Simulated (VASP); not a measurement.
**Shielding tensors and field gradients of KAlH4**

Wanted: the shieldings and field gradients at the nuclei of KAlH4. The cell has space group Pnma. The start is a cell from a database of measured crystal structures.

Main program and level: VASP 6.6.1; LDA; plane waves and PAW (K_sv, Al, H), in the first sound run; inputs show where later runs differ.

Report form: the programs' logs are mostly left out.

**1. Starting point**

Symmetry: Pnma, No. 62, orthorhombic system. The conventional cell has a = 8.823 Å, b = 5.859 Å, c = 7.387 Å, α = 90.00°, β = 90.00°, γ = 90.00°. K has 6 H at 2.62 to 3.05 Å nearest. Nearest to Al lie 4 H at 1.62 to 1.63 Å. H has 1 Al at 1.62 Å and 3 H at 2.57 to 2.69 Å and 1 K at 2.72 Å nearest. Nearest to H lie 1 Al at 1.63 Å and 5 H at 2.57 to 3.09 Å and 2 K at 2.62 to 3.05 Å. Nearest to H lie 1 Al at 1.62 Å and 3 H at 2.69 to 2.72 Å and 1 K at 2.83 Å. Farther neighbours are not listed.

**2. Ground state**

A ground-state run shows first whether the cell has a gap, which the response steps need; its size sets how fine their mesh has to be.

File INCAR:

```
SYSTEM = KAlH4
PREC = Accurate
ENCUT = 400
EDIFF = 1E-07
NELM = 100
ISMEAR = 0
SIGMA = 0.01
LREAL = Auto
ALGO = Fast
GGA = CA
NBANDS = 56
LORBIT = 11
LWAVE = .FALSE.
LCHARG = .FALSE.
KPAR = 2
NCORE = 4
```

File POSCAR:

```
KAlH4
1.0
    8.8230000000      0.0000000000      0.0000000000
    0.0000000000      5.8590000000      0.0000000000
    0.0000000000      0.0000000000      7.3870000000
K Al H
4 4 16
Direct
    0.8280000000      0.7500000000      0.8350000000
    0.1720000000      0.2500000000      0.1650000000
    0.6720000000      0.2500000000      0.3350000000
    0.3280000000      0.7500000000      0.6650000000
    0.5710000000      0.2500000000      0.8230000000
    0.4290000000      0.7500000000      0.1770000000
    0.9290000000      0.7500000000      0.3230000000
    0.0710000000      0.2500000000      0.6770000000
    0.5870000000      0.7500000000      0.0640000000
    0.4130000000      0.2500000000      0.9360000000
    0.9130000000      0.2500000000      0.5640000000
    0.0870000000      0.7500000000      0.4360000000
    0.9400000000      0.9740000000      0.1930000000
    0.0600000000      0.4740000000      0.8070000000
    0.5600000000      0.0260000000      0.6930000000
    0.4400000000      0.5260000000      0.3070000000
    0.0600000000      0.0260000000      0.8070000000
    0.9400000000      0.5260000000      0.1930000000
    0.4400000000      0.9740000000      0.3070000000
    0.5600000000      0.4740000000      0.6930000000
    0.2170000000      0.2500000000      0.5440000000
    0.7830000000      0.7500000000      0.4560000000
    0.2830000000      0.7500000000      0.0440000000
    0.7170000000      0.2500000000      0.9560000000
```

File KPOINTS:

```
Automatic mesh
0
Gamma
2 3 3
0 0 0
```

The projector-augmented-wave data sets are K_sv, Al and H (PBE family, release 64).

The run is started by

```sh
$ mpirun -np 8 vasp_std
```

It took 18 s on 8 MPI ranks of Intel Xeon 6975P-C (Granite Rapids), shared host; peak memory 1.5 GiB.

The gap is read on the k-mesh alone, so it is an upper bound where the band edges lie off the mesh. The PAW data sets were made with PBE, though LDA sets exist; this is a small mismatch.

A gap read on the k-mesh alone can miss the band edges.

This step gave:

```
free energy (TOTEN)            : -78.2397 eV
Fermi energy                   : -2.203 eV
pressure                       : -1.525 GPa
gap on the k-mesh              : 4.671 eV
least direct gap on the k-mesh : 4.912 eV
```

The cell has a gap of 4.67 eV on this mesh. Forces of up to 0.46 eV/Å remain in these settings, with PBE data sets under LDA.

**3. Shielding tensors**

This step: chemical shifts by linear response (GIPAW), LDA; plane waves and PAW (K_sv, Al, H) (VASP 6.6.1).

LCHIMAG computes the induced currents by linear response. It needs tightly converged orbitals and a cutoff well above the default; LEFG adds the field gradients at no cost.

File INCAR:

```
SYSTEM = KAlH4
PREC = Accurate
ENCUT = 340
EDIFF = 1E-08
NELM = 100
ISMEAR = 0
SIGMA = 0.01
LREAL = Auto
ALGO = Fast
GGA = CA
NBANDS = 56
LWAVE = .FALSE.
LCHARG = .FALSE.
KPAR = 4
LCHIMAG = .TRUE.
LEFG = .TRUE.
DQ = 0.001
ICHIBARE = 1
LNMR_SYM_RED = .TRUE.
```

POSCAR is that of step 2.

File KPOINTS:

```
Automatic mesh
0
Gamma
2 4 4
0 0 0
```

PAW data sets: K_sv, Al and H (LDA family, release 64).

The run is started by

```sh
$ mpirun -np 8 vasp_std
```

Elapsed: 12 min, on 8 MPI ranks; peak memory 4.7 GiB; 89 min of CPU time.

The atoms bear forces, and field gradients depend strongly on their positions.

This step gave:

```
free energy (TOTEN)            : -81.0823 eV
Fermi energy                   : -2.087 eV
pressure                       : -1.959 GPa
gap on the k-mesh              : 4.643 eV
least direct gap on the k-mesh : 4.909 eV
```

Valence and core; the G = 0 term is that of a spherical sample. NMR shielding, by row:

```tsv
atom	isotropic shielding (ppm)	span (ppm)	skew	isotropic shielding without the G = 0 term (ppm)
K1	1185	26.93	0.2224	1179
K2	1185	26.93	0.2224	1179
K3	1185	26.93	0.2224	1179
K4	1185	26.93	0.2224	1179
Al5	437.1	23.38	0.2189	431.4
Al6	437.1	23.38	0.2189	431.4
Al7	437.1	23.38	0.2189	431.4
Al8	437.1	23.38	0.2189	431.4
H9	27.56	1.204	0.6227	21.84
H10	27.56	1.204	0.6227	21.84
H11	27.56	1.204	0.6227	21.84
H12	27.56	1.204	0.6227	21.84
H13	27.51	1.772	0.3171	21.79
H14	27.51	1.772	0.3171	21.79
H15	27.51	1.772	0.3171	21.79
H16	27.51	1.772	0.3171	21.79
H17	27.51	1.772	0.3171	21.79
H18	27.51	1.772	0.3171	21.79
H19	27.51	1.772	0.3171	21.79
H20	27.51	1.772	0.3171	21.79
H21	27.47	1.09	-0.0448	21.76
H22	27.47	1.09	-0.0448	21.76
H23	27.47	1.09	-0.0448	21.76
H24	27.47	1.09	-0.0448	21.76
```

Electric field gradients, by row:

```tsv
atom	Vxx (V/Å²)	Vyy (V/Å²)	Vzz (V/Å²)	asymmetry
K1	4.265	2.954	-7.218	0.182
K2	4.265	2.954	-7.218	0.182
K3	4.265	2.954	-7.218	0.182
K4	4.265	2.954	-7.218	0.182
Al5	4.226	3.702	-7.928	0.066
Al6	4.226	3.702	-7.928	0.066
Al7	4.226	3.702	-7.928	0.066
Al8	4.226	3.702	-7.928	0.066
H9	-4.973	-4.904	9.877	0.007
H10	-4.973	-4.904	9.877	0.007
H11	-4.973	-4.904	9.877	0.007
H12	-4.973	-4.904	9.877	0.007
H13	-4.688	-4.213	8.901	0.053
H14	-4.688	-4.213	8.901	0.053
H15	-4.688	-4.213	8.901	0.053
H16	-4.688	-4.213	8.901	0.053
H17	-4.688	-4.213	8.901	0.053
H18	-4.688	-4.213	8.901	0.053
H19	-4.688	-4.213	8.901	0.053
H20	-4.688	-4.213	8.901	0.053
H21	-4.574	-4.394	8.968	0.02
H22	-4.574	-4.394	8.968	0.02
H23	-4.574	-4.394	8.968	0.02
H24	-4.574	-4.394	8.968	0.02
```

**4. What came out**

- K, isotropic shielding: 1184.8 ppm
- Al, isotropic shielding: 437.1 ppm
- H, isotropic shielding: 27.5, 27.6 ppm

At LDA the isotropic shieldings are K 1184.8 ppm; Al 437.1 ppm; H 27.5, 27.6 ppm. The widest tensor is that of K1, with a span (largest less smallest principal value) of 26.9 ppm. The largest field gradient is Vzz = 9.88 V/Å² at H9. Shifts were not obtained, since a shift is the shielding of a reference compound, computed alike, less these values; differences between sites of one element need no reference, and the more shielded site has the lower shift. The G = 0 term is the part set by the sample's shape, taken here for a sphere. No finer mesh was run. The cell has space group Pnma. The atoms weren't relaxed and carry forces of up to 0.46 eV/Å at LDA in the first shielding run, so the numbers belong to the given coordinates, and a relaxation would change them.

[Lines on the potential files, build, host, timing and source positions are cut from VASP's logs without a mark.]

[Logs are printed without paths, hosts, clocks, repeated set-up lines and the standing remarks that a program may print on its own settings, such as how far it seeks lower states.]

[Hosts, paths, dates, database ids (printed as entryN), source tags and the programs' standing remarks are cut or masked in the printed files.]
